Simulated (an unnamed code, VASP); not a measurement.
# Cross-check of CSeS between VASP and the unnamed code

One calculation is typed for both programs; each brings its own data sets. How far apart do they land? The cell is taken from a series of runs on this material, whose earlier steps may have relaxed, scaled, displaced or heated it; both programs get it as it stands.

Method: plane waves, with VASP 6.6.1 beside it; PBE, in the unnamed code.

The structure was built from a prototype and need not be the compound's stable phase.

## (1) Starting point

Symmetry: Cmc2_1, No. 36, orthorhombic system. Conventional cell: a = 7.215 Å, b = 6.333 Å, c = 10.136 Å, α = 90.00°, β = 90.00°, γ = 90.00°. Nearest to Se lie 1 C at 1.71 Å. Nearest to S lie 1 C at 1.56 Å. C has 1 S at 1.56 Å and 1 Se at 1.71 Å nearest. As first built, before any earlier steps moved the atoms or strained the cell (in the runner's words): half of the S replaced by Se in the Cmce structure of CS2. Farther neighbours and most contacts between anions are not listed.

## (2) the unnamed code: single point, PBE

The unnamed code runs on its default PAW (the set named soft_2) files.

With cell and atoms fixed, the geometry can't cause a difference; cores, projectors, grids and the points listed under the comparison can.

The input, input.yaml:

```yaml
crystal:
  lattice:
    - [3.6073808748, -3.166346873, 0.0]
    - [3.6073808748, 3.166346873, 0.0]
    - [0.0, 0.0, 10.135520962]
  atoms:
    - { symbol: Se, position: [0.1738071974, 0.8261928026, 0.3735269694] }
    - { symbol: Se, position: [0.3261928026, 0.6738071974, 0.8735269694] }
    - { symbol: S, position: [0.8468921414, 0.1531078586, 0.6227803012] }
    - { symbol: S, position: [0.6531078586, 0.3468921414, 0.1227803012] }
    - { symbol: C, position: [0.4969696847, 0.5030303153, 0.0036927293] }
    - { symbol: C, position: [0.0030303153, -0.0030303153, 0.5036927293] }
kpoints:
  mp_grid: { grid: [5, 5, 3] }
  band_path:
    path:
      - [[0.0, 0.0, 0.0], [0.44260741, -0.44260741, 0.0], [0.0, -0.5, 0.0], [0.0, -0.5, -0.5], [0.44260741, -0.44260741, -0.5], [0.0, 0.0, -0.5], [0.0, 0.0, 0.0], [-0.5, -0.5, 0.0], [-0.44260741, -0.55739259, 0.0], [-0.44260741, -0.55739259, -0.5], [-0.5, -0.5, -0.5], [-0.5, -0.5, 0.0]]
      - [[0.0, 0.0, -0.5], [-0.5, -0.5, -0.5]]
    npoints: 5
scf:
  occupations: { method: fermi_dirac, width: 0.05 }
  n_extra_bands: 10
hamiltonian:
  xc: pbe
  pseudopotentials: { kind: paw }
output:
  forces: true
  stress: true
  populations: true
  write_bands: true
```

Launch:

```
> dft run input.yaml --threads 2 --pin off --max-ram 5120MiB --backend cpu --events-out ev --progress --plain --runs-dir out
```

Numbers of over 12 decimals in the logs are rounded to 6 here.

The program printed:

```text
scf.n_extra_bands = 10 over 26 filled bands (N_el = 52.0): the run solves 36 bands
Engine: dft, aarch64-unknown-linux-gnu
Pseudopotentials: kind: paw
Pseudopotential: Se, paw, valence charge 16, recommended cutoff 420 eV (normal), Se.paw
Pseudopotential: S, paw, valence charge 6, recommended cutoff 420 eV (normal), S.paw
Pseudopotential: C, paw, valence charge 4, recommended cutoff 420 eV (normal), C.paw
Functional definition: PBE
  parameter kappa = 0.804
  parameter beta = 0.066725
  exchange = pbe_x(kappa = kappa, mu = beta*pi^2/3)
  correlation = pbe_c(beta = beta)
Crystal: 6 atoms, lattice volume = 231.540 Å³
Basis set: ecut = 420 eV, 4463 PW (Γ), exchange–correlation on 72×72×144 points (8 copies of the dense FFT grid, shifted against one another)
Bands: 36, of which v1, the nominal top of the filled ones, is band 26 counted from 1 (25 counted from 0)
Symmetry: 4 space group operations
Space group: Cmc21 (ITA 36), of the structure as read, at distance tolerance 6.1e-5 Å
k-points: 18 of 75 (time reversal used)
Non-local potential: Se, projectors of the file, l = 0: 2, l = 1: 2, l = 2: 3, l = 3: 1
Non-local potential: S, projectors of the file, l = 0: 2, l = 1: 2, l = 2: 2
Non-local potential: C, projectors of the file, l = 0: 2, l = 1: 2, l = 2: 1
PAW form: soft (Blöchl's): semilocal exchange-correlation on the pseudo side does not see the compensation charge
PAW one-centre angular grid: Se, 590 points (default); XC on 64 Gauss nodes
PAW one-centre angular grid: S, 110 points (default); XC on 64 Gauss nodes
PAW one-centre angular grid: C, 110 points (default); XC on 64 Gauss nodes
Initial density: superposition of atomic densities (neutral atoms: chi_scale 0, normalization atom), corrected by the library's trained network
Initial wavefunctions: pseudopotential atomic-orbital guess
Functional: x = pbe(κ = 0.804, μ = 0.219515), c = pbe(β = 0.066725)
SCF iter   1: F=—  HF=-13241.333275 eV  |F-HF|=—  |Δ(HF+E_count)|=         —  Δρ=2.98e-3  dr2=3.43e-2  ethr=1.77e-3  ⟨swp⟩=6.6  Hψ=2937  notcnv=0  defer=12
preconditioner: auto → Resta (q_TF=auto, 2.127 Å⁻¹)  ε∞=2.6  [insulator: Δε(μ)=2.993 eV  Ē_g=11.013 eV  σ=0.050 eV  W_gap=1.00  n_scr=38 (ndim 8)  ℏωp=13.8 eV  f_vac=0.306  D(μ)=0.00/eV (n_scr^D=0)  ε∞_Penn≈2.6]
SCF iter   2: F=—  HF=-13241.324889 eV  |F-HF|=—  |Δ(HF+E_count)|=   8.39e-3  Δρ=1.57e-3  dr2=9.05e-3  ethr=6.60e-5  ⟨swp⟩=2.0  Hψ=1119  notcnv=0  defer=101
SCF iter   3: F=—  HF=-13241.323671 eV  |F-HF|=—  |Δ(HF+E_count)|=   1.22e-3  Δρ=5.11e-4  dr2=4.24e-4  ethr=1.74e-5  ⟨swp⟩=2.2  Hψ=741  notcnv=0  defer=101
SCF iter   4: F=—  HF=-13241.324841 eV  |F-HF|=—  |Δ(HF+E_count)|=   1.17e-3  Δρ=2.00e-4  dr2=2.11e-4  ethr=8.16e-7  ⟨swp⟩=2.0  Hψ=834  notcnv=0  defer=101
SCF iter   5: F=—  HF=-13241.324819 eV  |F-HF|=—  |Δ(HF+E_count)|=   2.20e-5  Δρ=8.44e-5  dr2=3.00e-5  ethr=4.05e-7  ⟨swp⟩=2.1  Hψ=730  notcnv=0  defer=101
SCF iter   6: F=—  HF=-13241.324896 eV  |F-HF|=—  |Δ(HF+E_count)|=   7.71e-5  Δρ=5.76e-5  dr2=1.50e-5  ethr=5.77e-8  ⟨swp⟩=2.3  Hψ=942  notcnv=0  defer=101
SCF iter   7: F=—  HF=-13241.324894 eV  |F-HF|=—  |Δ(HF+E_count)|=   1.79e-6  Δρ=2.37e-5  dr2=2.41e-6  ethr=2.88e-8  ⟨swp⟩=2.6  Hψ=714  notcnv=0  defer=101
SCF iter   8: F=-13241.324894 eV  HF=-13241.324894 eV  |F-HF|=3.32e-8  |Δ(HF+E_count)|=   2.82e-7  Δρ=3.60e-6  dr2=5.77e-8  ethr=1.92e-10  ⟨swp⟩=9.7  Hψ=3535  notcnv=0
SCF 1 converged in 8 iterations: F = -13241.324894 eV  dr2 = 5.77e-8
  greatest PAW one-centre occupation: 1.000 electrons in one spin orbital (limit 2), on the Se atom at site 0 (counted from 0), in its partial waves of l = 2
NSCF: frozen V_eff on 62 k-points
SCF converged after 8 iterations
Free energy (F): -13241.324894 eV
Harris-Foulkes:  -13241.324894 eV  (|F-HF|=3.32e-8)
Internal energy: -13241.324894 eV  (E = F + TS)
E sigma→0 (E₀):  -13241.324894 eV
Fermi energy:    0.751769 eV
--- Per-component energies (eV) ---
  E_band       = -1144.447590
  E_kinetic    = 613.956440
  E_local      = -7792.887910  (includes V_loc(G=0)·N_el)
  E_nonlocal   = -1076.641512
  E_hartree    = 3587.217513
  E_xc         = -490.135810
  E_vxc        = -478.042564  (∫ρ·V_xc dr)
  E_paw        = -5221.514224  (= ΣΔE_a)
  E_vpaw       = 414.734988  (= ΣTr[D̂ρ^β])
  E_aug_tail   = -0.001202  (compensation charges beyond the density's cutoff)
  E_ewald      = -2861.318188
  E_smearing   = -0.000000  (= −TS)
  E_closure    = 0.000000  (closes the sum)
  Σ components = -13241.324894   (vs F -13241.324894, Δ=0.00e0)
--- Forces (eV/Å), atoms counted from 1 ---
  atom   1  Se     0.00000000    -0.00325275    -0.00480725
  atom   2  Se    -0.00000000     0.00325275    -0.00480725
  atom   3  S     -0.00000000     0.00925319     0.00855539
  atom   4  S      0.00000000    -0.00925319     0.00855539
  atom   5  C      0.00000000     0.00574976    -0.00373786
  atom   6  C     -0.00000000    -0.00574976    -0.00373786
  max |Σ_I F_I| component: 2.06e-5 eV/Å
--- Stress (GPa, compression-positive) ---
        0.010209       0.000000      -0.000000
        0.000000       0.029605       0.000000
       -0.000000       0.000000       0.031150
  P = ⅓ Tr σ = 0.0237 GPa (0.237 kbar)
--- Band table (eV; the first three rows and the last of 18) ---
  k-point 0: bands = [... 22 lower, -1.1973, -1.0620, -0.9546, -0.7977, 2.3394, 2.3405, 2.7915, 2.8859, ... 6 higher]
  k-point 1: bands = [... 22 lower, -1.1331, -1.0110, -0.9996, -0.8679, 2.4547, 2.4550, 2.6796, 2.7301, ... 6 higher]
  k-point 2: bands = [... 22 lower, -1.1090, -1.0614, -0.9243, -0.8372, 2.3512, 2.3849, 2.6964, 2.7810, ... 6 higher]
  k-point 17: bands = [... 22 lower, -1.1828, -1.1678, -0.9600, -0.8866, 2.4373, 2.4418, 2.7647, 2.8484, ... 6 higher]
--- Löwdin populations: 6 sites ---
  site symbol       q [e]
     0     Se     15.8071
     1     Se     15.8071
     2      S      5.7621
     3      S      5.7621
     4      C      4.2616
     5      C      4.2616
  spilling = 0.006509 (of n_electrons = 52.000000)
```

Wall time 15 s (2 threads of Arm Neoverse V2, shared host).

## (3) VASP: single point, PBE

The same cell, functional, mesh and smearing now go to VASP, with its own data sets.

Lines of VASP's logs that name or quote its potential files are left out.

The input, INCAR:

```
SYSTEM = CSeS
PREC = Accurate
ENCUT = 600
EDIFF = 1E-06
NELM = 120
ISMEAR = -1
SIGMA = 0.05
LREAL = .FALSE.
ALGO = Normal
GGA = PE
NBANDS = 22
LORBIT = 11
LWAVE = .FALSE.
LCHARG = .FALSE.
ISIF = 2
LASPH = .TRUE.
GGA_COMPAT = .FALSE.
EFERMI = MIDGAP
KPAR = 2
```

The input, POSCAR:

```
CSeS
1.0
    3.6073808748     -3.1663468730      0.0000000000
    3.6073808748      3.1663468730      0.0000000000
    0.0000000000      0.0000000000     10.1355209620
Se S C
2 2 2
Direct
    0.1738071974      0.8261928026      0.3735269694
    0.3261928026      0.6738071974      0.8735269694
    0.8468921414      0.1531078586      0.6227803012
    0.6531078586      0.3468921414      0.1227803012
    0.4969696847      0.5030303153      0.0036927293
    0.0030303153      0.9969696847      0.5036927293
```

The input, KPOINTS:

```
Automatic mesh
0
Gamma
5 5 3
0 0 0
```

Potentials, in the order of the species: Se, S and C (PBE family, release 64).

Launch:

```
> mpirun -np 2 vasp_std
```

The program printed:

```text
[banner, memory and clock lines left out]
running    2 mpi-ranks, on    1 nodes
 distrk:  each k-point on    1 cores,    2 groups
 distr:  one band on    1 cores,    1 groups

 POSCAR found type information on POSCAR SeS C
 POSCAR found :  3 types and       6 ions
 LDA part: xc-table for (Slater+PW92), standard interpolation
 POSCAR, INCAR and KPOINTS ok, starting setup
 FFT: planning ... GRIDC
 FFT: planning ... GRID_SOFT
 FFT: planning ... GRID
 WAVECAR not read
 entering main loop
       N       E                     dE             d eps       ncg     rms          rms(c)
DAV:   1     0.212862417069E+03    0.21286E+03   -0.12946E+04   792   0.128E+03
DAV:   2    -0.751577175396E+01   -0.22038E+03   -0.21233E+03  1108   0.218E+02
DAV:   3    -0.322965401493E+02   -0.24781E+02   -0.24486E+02   984   0.814E+01
DAV:   4    -0.329641432341E+02   -0.66760E+00   -0.66470E+00   976   0.161E+01
DAV:   5    -0.329823751814E+02   -0.18232E-01   -0.18224E-01  1026   0.244E+00    0.230E+01
DAV:   6    -0.311419006920E+02    0.18405E+01   -0.58666E+00   798   0.154E+01    0.949E+00
DAV:   7    -0.309723594243E+02    0.16954E+00   -0.12244E+00   954   0.711E+00    0.714E+00
DAV:   8    -0.309600911128E+02    0.12268E-01   -0.27780E-01   966   0.280E+00    0.899E-01
DAV:   9    -0.309393051385E+02    0.20786E-01   -0.53943E-02   936   0.138E+00    0.126E+00
DAV:  10    -0.309397032563E+02   -0.39812E-03   -0.60331E-03   960   0.468E-01    0.860E-01
DAV:  11    -0.309388313503E+02    0.87191E-03   -0.34647E-03   936   0.314E-01    0.795E-01
DAV:  12    -0.309389542708E+02   -0.12292E-03   -0.11434E-03   954   0.210E-01    0.285E-01
DAV:  13    -0.309389724336E+02   -0.18163E-04   -0.53752E-05   972   0.455E-02    0.198E-01
DAV:  14    -0.309389499091E+02    0.22524E-04   -0.33276E-05   912   0.339E-02    0.112E-01
DAV:  15    -0.309389480217E+02    0.18874E-05   -0.14001E-05  1036   0.219E-02    0.596E-02
DAV:  16    -0.309389491504E+02   -0.11287E-05   -0.93878E-07   570   0.635E-03    0.576E-02
DAV:  17    -0.309389487139E+02    0.43649E-06   -0.28920E-07   468   0.470E-03
   1 F= -.30938949E+02 E0= -.30938949E+02  d E =-.141792E-12
```

OUTCAR, selected parts (step 3):

```text
ion  position               nearest neighbor table
   1  0.174  0.826  0.374-   6 1.71
   2  0.326  0.674  0.874-   5 1.71
   3  0.847  0.153  0.623-   6 1.56
   4  0.653  0.347  0.123-   5 1.56
   5  0.497  0.503  0.004-   4 1.56   2 1.71
   6  0.003  0.997  0.504-   3 1.56   1 1.71

  LATTYP: Found a base centered orthorhombic cell.
 ALAT       =     6.3326937460
 B/A-ratio  =     1.1392879616
 C/A-ratio  =     1.6005070462

 Subroutine GETGRP returns: Found  4 space group operations
 (whereof  2 operations were pure point group operations)

The static configuration has the point symmetry C_1h.
 The point group associated with its full space group is C_2v.

 Found     18 irreducible k-points:

   k-points           NKPTS =     18   k-points in BZ     NKDIM =     18   number of bands    NBANDS=     22

   dimension x,y,z NGX =    40 NGY =   40 NGZ =   84
   dimension x,y,z NGXF=    80 NGYF=   80 NGZF=  168

   ENCUT  =  600.0 eV  44.10 Ry    6.64 a.u.   9.59  9.59 20.24*2*pi/ulx,y,z

   NELECT =      32.0000    total number of electrons

 k-points in reciprocal lattice and weights: Automatic mesh
   0.00000000  0.00000000  0.00000000       0.013
   0.20000000 -0.00000000  0.00000000       0.053
   0.40000000  0.00000000  0.00000000       0.053
   0.20000000  0.20000000  0.00000000       0.027
   0.40000000  0.20000000  0.00000000       0.053
  -0.40000000  0.20000000  0.00000000       0.053
  -0.20000000  0.20000000  0.00000000       0.027
   0.40000000  0.40000000  0.00000000       0.027
  -0.40000000  0.40000000  0.00000000       0.027
[...]
0.40000000  0.40000000  0.33333333       0.053
  -0.40000000  0.40000000  0.33333333       0.053

 average (electrostatic) potential at core
       1 -59.2924       2 -59.2924       3 -92.9370       4 -92.9370       5 -57.2916
       6 -57.2916

 E-fermi :  -0.6248

 k-point     1 :       0.0000    0.0000    0.0000
  band No.  band energies     occupation
    ...
     12      -4.7907      2.00000
     13      -2.5807      2.00000
     14      -2.4458      2.00000
     15      -2.3380      2.00000
     16      -2.1813      2.00000
     17       0.9639      0.00000
     18       0.9650      0.00000
     19       1.4163      0.00000
     20       1.5116      0.00000
     21       2.6278      0.00000
    ...

 k-point     2 :       0.2000   -0.0000    0.0000
  band No.  band energies     occupation
    ...
     12      -4.8432      2.00000
     13      -2.4923      2.00000
     14      -2.4451      2.00000
     15      -2.3077      2.00000
     16      -2.2207      2.00000
     17       0.9762      0.00000
     18       1.0099      0.00000
     19       1.3225      0.00000
     20       1.4066      0.00000
     21       3.1799      0.00000
    ...

 k-point     3 :       0.4000    0.0000    0.0000
  band No.  band energies     occupation
    ...
     12      -4.8682      2.00000
     13      -2.4368      2.00000
     14      -2.3613      2.00000
     15      -2.3440      2.00000
     16      -2.2622      2.00000
     17       1.0603      0.00000
     18       1.1318      0.00000
     19       1.2123      0.00000
     20       1.2525      0.00000
     21       3.8930      0.00000
    ...

  Total       -0.0106435     -0.1502547     -0.2318741      0.0000000      0.0000000      0.0000000
  in kB       -0.0736493     -1.0397095     -1.6044875      0.0000000      0.0000000      0.0000000
  external PRESSURE =      -0.9059488 kB  Pullay stress =       0.0000000 kB

  energy-cutoff  :      600.00
  volume of cell :      231.54
      direct lattice vectors                 reciprocal lattice vectors
     3.607380875 -3.166346873  0.000000000     0.138604716 -0.157910684  0.000000000
     3.607380875  3.166346873  0.000000000     0.138604716  0.157910684  0.000000000
     0.000000000  0.000000000 10.135520962     0.000000000  0.000000000  0.098662911

 POSITION                                       TOTAL-FORCE (eV/Angst)
 -----------------------------------------------------------------------------------
      3.60738      2.06568      3.78589         0.000000     -0.062755     -0.077021
      3.60738      1.10067      8.85365         0.000000      0.062755     -0.077021
      3.60738     -2.19676      6.31220         0.000000     -0.133063     -0.165309
      3.60738     -0.96959      1.24444         0.000000      0.133063     -0.165309
      3.60738      0.01919      0.03743         0.000000     -0.195972      0.242330
      3.60738      3.14716      5.10519         0.000000      0.195972      0.242330
 -----------------------------------------------------------------------------------
    total drift:                                0.000000     -0.000000     -0.000319

  FREE ENERGIE OF THE ION-ELECTRON SYSTEM (eV)
  ---------------------------------------------------
  free  energy   TOTEN  =       -30.9389487139 eV

  energy  without entropy=      -30.9389487139  energy(sigma->0) =      -30.93894871

 total charge
# of ion       s       p       d       tot
------------------------------------------
    1        1.476   2.355   0.078   3.909
    2        1.476   2.355   0.078   3.909
    3        1.361   2.392   0.000   3.754
    4        1.361   2.392   0.000   3.754
    5        0.897   1.527   0.000   2.424
    6        0.897   1.527   0.000   2.424
--------------------------------------------------
tot          7.468  12.549   0.156  20.173

[... 3 further parts left out ...]
```

The run ends at a pressure of -0.09 GPa, with forces up to 0.31 eV/Å.

## (4) Side by side

Known differences besides the potentials themselves: the data sets hold 52 valence electrons in the unnamed code (on its default PAW (the set named soft_2) files) and 32 in VASP; the cutoff is 420 eV in the unnamed code and 600 eV in VASP. Total energies have different zeros and are not compared.

Compared:

```csv
quantity,unnamed code,VASP,difference
pressure (GPa),0.02,-0.09,+0.11
gap on the k mesh (eV),2.955,2.965,-0.010
```

Forces (eV/Å; atoms numbered as in POSCAR):

```csv
atom,"unnamed code x, y, z","VASP x, y, z"
Se1,"0.000, -0.003, -0.005","0.000, -0.063, -0.077"
Se2,"0.000, 0.003, -0.005","0.000, 0.063, -0.077"
S3,"0.000, 0.009, 0.009","0.000, -0.133, -0.165"
S4,"0.000, -0.009, 0.009","0.000, 0.133, -0.165"
C5,"0.000, 0.006, -0.004","0.000, -0.196, 0.242"
C6,"0.000, -0.006, -0.004","0.000, 0.196, 0.242"
```

The forces differ by 134 meV/Å r.m.s., where the r.m.s. force is 0.005 eV/Å in the unnamed code and 0.130 eV/Å in VASP: the atoms lie near their places of rest in the unnamed code, so a percentage would say little (all taken over all components). A gap on the mesh is an upper bound, since the band edges may lie between its points.

## (5) Further runs

Further runs change the set-up of one program: the unnamed code's method, potentials or start, or VASP's data sets, cutoff or form of LDA. The table gives the unnamed code less VASP for each quantity, since a change that brings one quantity closer may part another.

```csv
run,r.m.s. force difference (meV/Å),pressure (GPa),gap on the k mesh (eV)
as above,134,0.11,-0.0097
"VASP with the data sets Se_sv_GW, S and C and a cutoff of 620 eV",97,0.57,-0.0091
```

## (6) Outcome

```yaml
r_m_s_force_difference_single_point_pbe: 134 meV/Å
```

The r.m.s. force difference is 134 meV/Å (single point, PBE), beyond the 12 meV/Å picked in this series as the mark of a large difference. The data sets hold unlike numbers of valence electrons (52 in the unnamed code and 32 in VASP), so part of the differences may come from the potentials. Single point, PBE, VASP with the data sets Se_sv_GW, S and C and a cutoff of 620 eV: r.m.s. force difference goes from 134 to 97 meV/Å; the difference in pressure goes from 0.11 to 0.57 GPa. How closely two codes agree says nothing of how well the functional describes the real material.

[Lines on the potential files, build, host, timing and source positions are cut from VASP's logs without a mark.]

[Logs are printed without paths, hosts, clocks, repeated set-up lines and the standing remarks that a program may print on its own settings, such as how far it seeks lower states.]

[Hosts, paths, dates, database ids (printed as entryN), source tags and the programs' standing remarks are cut or masked in the printed files.]

[VASP runs that did not converge can be left out without a line of their own.]
